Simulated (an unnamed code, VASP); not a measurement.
# Ti2CuS4: VASP beside the unnamed code, part 2 of 2

Wanted: the spread between two codes on one cell, functional and k mesh. The cell is taken from a series of runs on this material, whose earlier steps may have relaxed, scaled, displaced or heated it; both programs get it as it stands.

VASP 6.6.1 and the unnamed code.

So far: The structure; VASP: relaxation of cell and atoms, PBE.

## (3) the unnamed code: relaxation of cell and atoms, PBE

Level of this step: the unnamed code beside VASP: Kohn-Sham DFT, plane waves, PBE (unnamed code).

The unnamed code runs on its default PAW (the set named soft_2) files.

The same cell, functional, mesh and smearing now go to the unnamed code, which takes its cutoff from its data sets.

Contents of input.yaml:

```yaml
crystal:
  lattice:
    - [0.0, 5.00295, 5.00295]
    - [5.00295, 0.0, 5.00295]
    - [5.00295, 5.00295, 0.0]
  atoms:
    - { symbol: Ti, position: [0.125, 0.125, 0.125] }
    - { symbol: Ti, position: [0.625, 0.125, 0.125] }
    - { symbol: Ti, position: [0.125, 0.125, 0.625] }
    - { symbol: Ti, position: [0.125, 0.625, 0.125] }
    - { symbol: Cu, position: [0.75, 0.75, 0.75] }
    - { symbol: Cu, position: [0.5, 0.5, 0.5] }
    - { symbol: S, position: [0.88025, 0.88025, 0.88025] }
    - { symbol: S, position: [0.89075, 0.36975, 0.36975] }
    - { symbol: S, position: [0.88025, 0.88025, 0.35925] }
    - { symbol: S, position: [0.36975, 0.89075, 0.36975] }
    - { symbol: S, position: [0.35925, 0.88025, 0.88025] }
    - { symbol: S, position: [0.36975, 0.36975, 0.36975] }
    - { symbol: S, position: [0.88025, 0.35925, 0.88025] }
    - { symbol: S, position: [0.36975, 0.36975, 0.89075] }
kpoints:
  mp_grid: { grid: [6, 6, 6] }
hamiltonian:
  xc: pbe
scf:
  occupations: { method: gaussian, width: 0.1 }
output:
  forces: true
  stress: true
  eigenvalues: true
relax:
  adjacent_minimum: "off"
  f_tol: 0.005
  max_steps: 60
  cell: { stress_tol: 0.03 }
```

Started as:

```console
dft run input.yaml --threads 4 --pin off --max-ram 16384MiB --backend cpu --events-out ev --progress --plain --runs-dir out
```

Numbers of over 12 decimals in the logs are rounded to 6 here.

The log of the run:

```text
Engine: dft, aarch64-unknown-linux-gnu
Pseudopotentials: kind: paw
Pseudopotential: Ti, paw, valence charge 12, recommended cutoff 420 eV (normal), Ti.paw
Pseudopotential: Cu, paw, valence charge 19, recommended cutoff 420 eV (normal), Cu.paw
Pseudopotential: S, paw, valence charge 6, recommended cutoff 420 eV (normal), S.paw
Functional definition: PBE
  parameter kappa = 0.804
  parameter beta = 0.066725
  exchange = pbe_x(kappa = kappa, mu = beta*pi^2/3)
  correlation = pbe_c(beta = beta)
Crystal: 14 atoms, lattice volume = 250.443 Å³
Basis set: ecut = 420 eV, 4909 PW (Γ), exchange–correlation on 96×96×96 points (8 copies of the dense FFT grid, shifted against one another)
Bands: 81, of which v1, the nominal top of the filled ones, is band 67 counted from 1 (66 counted from 0)
Symmetry: 48 space group operations
Space group: Fd-3m (ITA 227), of the structure as read, at distance tolerance 6.3e-5 Å
k-points: 16 of 216
Non-local potential: Ti, projectors of the file, l = 0: 3, l = 1: 2, l = 2: 3, l = 3: 1
Non-local potential: Cu, projectors of the file, l = 0: 3, l = 1: 2, l = 2: 3, l = 3: 1
Non-local potential: S, projectors of the file, l = 0: 2, l = 1: 2, l = 2: 2
PAW form: soft (Blöchl's): semilocal exchange-correlation on the pseudo side does not see the compensation charge
PAW one-centre angular grid: Ti, 590 points (default); XC on 64 Gauss nodes
PAW one-centre angular grid: Cu, 590 points (default); XC on 64 Gauss nodes
PAW one-centre angular grid: S, 110 points (default); XC on 64 Gauss nodes
Initial density: superposition of atomic densities (neutral atoms: chi_scale 0, normalization atom), corrected by the library's trained network
Initial wavefunctions: pseudopotential atomic-orbital guess
Functional: x = pbe(κ = 0.804, μ = 0.219515), c = pbe(β = 0.066725)
SCF iter   1: F=—  HF=-30481.955282 eV  |F-HF|=—  |Δ(HF+E_count)|=         —  Δρ=8.91e-4  dr2=1.20e-3  ethr=1.77e-3  ⟨swp⟩=5.7  Hψ=4552  notcnv=0
preconditioner: auto → LDOS  [metal: Δε(μ)=0.023 eV  Ē_g=6.367 eV  σ=0.100 eV  W_gap=0.13  n_scr=58 (ndim 8)  ℏωp=21.8 eV  f_vac=0.015  D(μ)=9.27/eV (n_scr^D=64)  β→1.0]
SCF iter   2: F=—  HF=-30481.954593 eV  |F-HF|=—  |Δ(HF+E_count)|=   6.88e-4  Δρ=2.50e-4  dr2=1.26e-4  ethr=8.96e-7  ⟨swp⟩=3.0  Hψ=2737  notcnv=0
SCF iter   3: F=—  HF=-30481.954637 eV  |F-HF|=—  |Δ(HF+E_count)|=   4.32e-5  Δρ=4.19e-4  dr2=2.78e-4  ethr=9.42e-8  ⟨swp⟩=2.0  Hψ=2327  notcnv=0
SCF iter   4: F=—  HF=-30481.954588 eV  |F-HF|=—  |Δ(HF+E_count)|=   4.88e-5  Δρ=1.29e-4  dr2=2.86e-5  ethr=9.42e-8  ⟨swp⟩=2.0  Hψ=2319  notcnv=0
SCF iter   5: F=—  HF=-30481.954418 eV  |F-HF|=—  |Δ(HF+E_count)|=   1.70e-4  Δρ=1.74e-5  dr2=1.26e-6  ethr=2.14e-8  ⟨swp⟩=2.0  Hψ=1652  notcnv=0
SCF iter   6: F=-30481.954418 eV  HF=-30481.954418 eV  |F-HF|=2.07e-8  |Δ(HF+E_count)|=   2.12e-8  Δρ=6.66e-6  dr2=9.62e-8  ethr=7.46e-11  ⟨swp⟩=7.0  Hψ=5651  notcnv=0
SCF 1 converged in 6 iterations: F = -30481.954418 eV  dr2 = 9.62e-8
  greatest PAW one-centre occupation: 1.000 electrons in one spin orbital (limit 2), on the Cu atom at site 5 (counted from 0), in its partial waves of l = 0
relax step   1: F+E_penalty+E_count = -30481.95441770 eV  Δ(F+E_penalty+E_count) = +0.000e0 eV  max|allowed force component| = 7.808e-2 eV/Å  Δτ_max = 0.0000 Å  P = +0.530 GPa  Ω = 250.443 Å³  (6 SCF iters, dr2 threshold 1.00e-7 eV, accepted)
[...]
relax step   3: F+E_penalty+E_count = -30481.95926459 eV  Δ(F+E_penalty+E_count) = -9.761e-5 eV  max|allowed force component| = 2.038e-3 eV/Å  Δτ_max = 0.0003 Å  P = -0.025 GPa  Ω = 251.389 Å³  energy of the carried Pulay correction = -1.269e-4 eV  (6 SCF iters, dr2 threshold 2.00e-8 eV, accepted)
[...]
relax step   4: F+E_penalty+E_count = -30481.95935888 eV  Δ(F+E_penalty+E_count) = -9.429e-5 eV  max|allowed force component| = 2.041e-3 eV/Å  Δτ_max = 0.0000 Å  P = -0.025 GPa  Ω = 251.389 Å³  stress off target by 2.52e-2 GPa  SCF on the basis re-selected at this cell (its energy is not comparable with the rows above)  (6 SCF iters)
basis re-selected at this cell: Δ(F+E_penalty+E_count) = -9.429e-5 eV, ΔP = -0.000 GPa vs the last step (what re-selecting the basis moved, of the pressure what is left beyond the Pulay correction that the steps carried, after the strain that the cell walked since its last selection, with what the two solves' SCF thresholds leave and, on support functions, any second-order correction that the steps lacked; it is no m [...]
SCF converged after 6 iterations
Free energy (F): -30481.959359 eV
Harris-Foulkes:  -30481.959359 eV  (|F-HF|=1.46e-11)
Internal energy: -30481.912643 eV  (E = F + TS)
E sigma→0 (E₀):  -30481.936001 eV
Entropy (-TS):   -0.046716 eV (-3.337 meV/atom)
Fermi energy:    9.379108 eV
--- Per-component energies (eV) ---
  E_band       = -1758.069293
  E_kinetic    = 2546.289938
  E_local      = -16564.218707  (includes V_loc(G=0)·N_el)
  E_nonlocal   = 1040.524572
  E_hartree    = 7137.025920
  E_xc         = -1349.459895
  E_vxc        = -1423.412053  (∫ρ·V_xc dr)
  E_paw        = -12320.996454  (= ΣΔE_a)
  E_vpaw       = -1631.306240  (= ΣTr[D̂ρ^β])
  E_aug_tail   = 0.000997  (compensation charges beyond the density's cutoff)
  E_ewald      = -10971.079014
  E_smearing   = -0.046716  (= −TS)
  E_closure    = -0.000000  (closes the sum)
  Σ components = -30481.959359   (vs F -30481.959359, Δ=0.00e0)
--- Forces (eV/Å), atoms counted from 1 ---
  atom   1  Ti     0.00000000    -0.00000000     0.00000000
  atom   2  Ti     0.00000000     0.00000000     0.00000000
  atom   3  Ti     0.00000000     0.00000000     0.00000000
  atom   4  Ti     0.00000000     0.00000000     0.00000000
  atom   5  Cu     0.00000000    -0.00000000    -0.00000000
  atom   6  Cu    -0.00000000     0.00000000     0.00000000
  atom   7  S     -0.00204088    -0.00204088    -0.00204088
  atom   8  S      0.00204088    -0.00204088    -0.00204088
  atom   9  S      0.00204088     0.00204088    -0.00204088
  atom  10  S     -0.00204088     0.00204088    -0.00204088
  atom  11  S     -0.00204088     0.00204088     0.00204088
  atom  12  S      0.00204088     0.00204088     0.00204088
  atom  13  S      0.00204088    -0.00204088     0.00204088
  atom  14  S     -0.00204088    -0.00204088     0.00204088
  max |Σ_I F_I| component: 2.47e-17 eV/Å
--- Stress (GPa, compression-positive) ---
       -0.025162      -0.000000      -0.000000
        0.000000      -0.025162      -0.000000
       -0.000000       0.000000      -0.025162
  P = ⅓ Tr σ = -0.0252 GPa (-0.252 kbar)
--- Band table (eV; the first three rows and the last of 16) ---
  k-point 0: bands = [... 63 lower, 8.4875, 8.8106, 8.8106, 9.0422, 9.0422, 9.0422, 9.6370, 9.6370, ... 10 higher]
  k-point 1: bands = [... 63 lower, 8.3283, 8.7871, 8.7871, 8.8728, 9.0805, 9.0805, 9.7756, 9.7756, ... 10 higher]
  k-point 2: bands = [... 63 lower, 7.8992, 8.5529, 8.5529, 9.2964, 9.3018, 9.3018, 9.9839, 9.9879, ... 10 higher]
  k-point 15: bands = [... 63 lower, 7.7773, 7.9131, 7.9131, 9.4837, 9.4837, 9.8922, 9.8922, 10.2610, ... 10 higher]
--- Relaxed structure (3 steps of the walk, 3 accepted, 1 SCFs on fresh bases) ---
  F+E_penalty+E_count = -30481.95935888 eV   max|allowed force component| = 2.041e-3 eV/Å   (the final SCF, on the basis selected at the relaxed cell)
  cell:  # Å, volume = 251.3885 Å³
    - [0, 5.009240, 5.009240]
    - [5.009240, 0, 5.009240]
    - [5.009240, 5.009240, 0]
  atoms:
    - { symbol: Ti, position: [0.125, 0.125, 0.125] }
    - { symbol: Ti, position: [0.625, 0.125, 0.125] }
    - { symbol: Ti, position: [0.125, 0.125, 0.625] }
    - { symbol: Ti, position: [0.125, 0.625, 0.125] }
    - { symbol: Cu, position: [0.75, 0.75, 0.75] }
    - { symbol: Cu, position: [0.5, 0.5, 0.5] }
    - { symbol: S, position: [0.879886, 0.879886, 0.879886] }
    - { symbol: S, position: [0.889659, 0.370114, 0.370114] }
    - { symbol: S, position: [0.879886, 0.879886, 0.360341] }
    - { symbol: S, position: [0.370114, 0.889659, 0.370114] }
    - { symbol: S, position: [0.360341, 0.879886, 0.879886] }
    - { symbol: S, position: [0.370114, 0.370114, 0.370114] }
    - { symbol: S, position: [0.879886, 0.360341, 0.879886] }
    - { symbol: S, position: [0.370114, 0.370114, 0.889659] }
```

It took 28 s on 4 threads of Arm Neoverse V1, shared host; peak memory 0.96 GiB.

In the SCF lines HF is the Harris–Foulkes energy and dr2 the Hartree energy of the density residual, in eV; the loop may stop once dr2 is under the threshold and the program's other checks hold. Hψ counts applications of the Hamiltonian.

## (4) Differences

Known differences besides the potentials themselves: the data sets hold 134 valence electrons in the unnamed code (on its default PAW (the set named soft_2) files) and 118 in VASP; the cutoff is 420 eV in the unnamed code and 600 eV in VASP; the unnamed code adds a Pulay correction to the stress that steers its cell, VASP none. Total energies have different zeros and are not compared.

Compared:

```csv
quantity,unnamed code,VASP,difference
volume (Å³),251.39,251.61,-0.09 %
"edge a after relaxation, in the typed setting (Å)",7.084,7.086,-0.03 %
```

## (5) Outcome

* difference in volume (relaxation of cell and atoms, PBE): -0.088 %

**Reading.** The difference in volume is -0.088 % (relaxation of cell and atoms, PBE), within the 1.2 % picked in this series as the mark of a large difference, as far as the stopping tolerances let one tell. The data sets hold unlike numbers of valence electrons (134 in the unnamed code and 118 in VASP), so part of the differences may come from the potentials. 2 further pairs of this series are not shown here. Such differences can come from data sets, numerical settings and the points named under the comparisons, not from the functional's error against experiment.

[Lines on the potential files, build, host, timing and source positions are cut from VASP's logs without a mark.]

[Logs are printed without paths, hosts, clocks, repeated set-up lines and the standing remarks that a program may print on its own settings, such as how far it seeks lower states.]

[Hosts, paths, dates, database ids (printed as entryN), source tags and the programs' standing remarks are cut or masked in the printed files.]

[VASP runs that did not converge can be left out without a line of their own.]
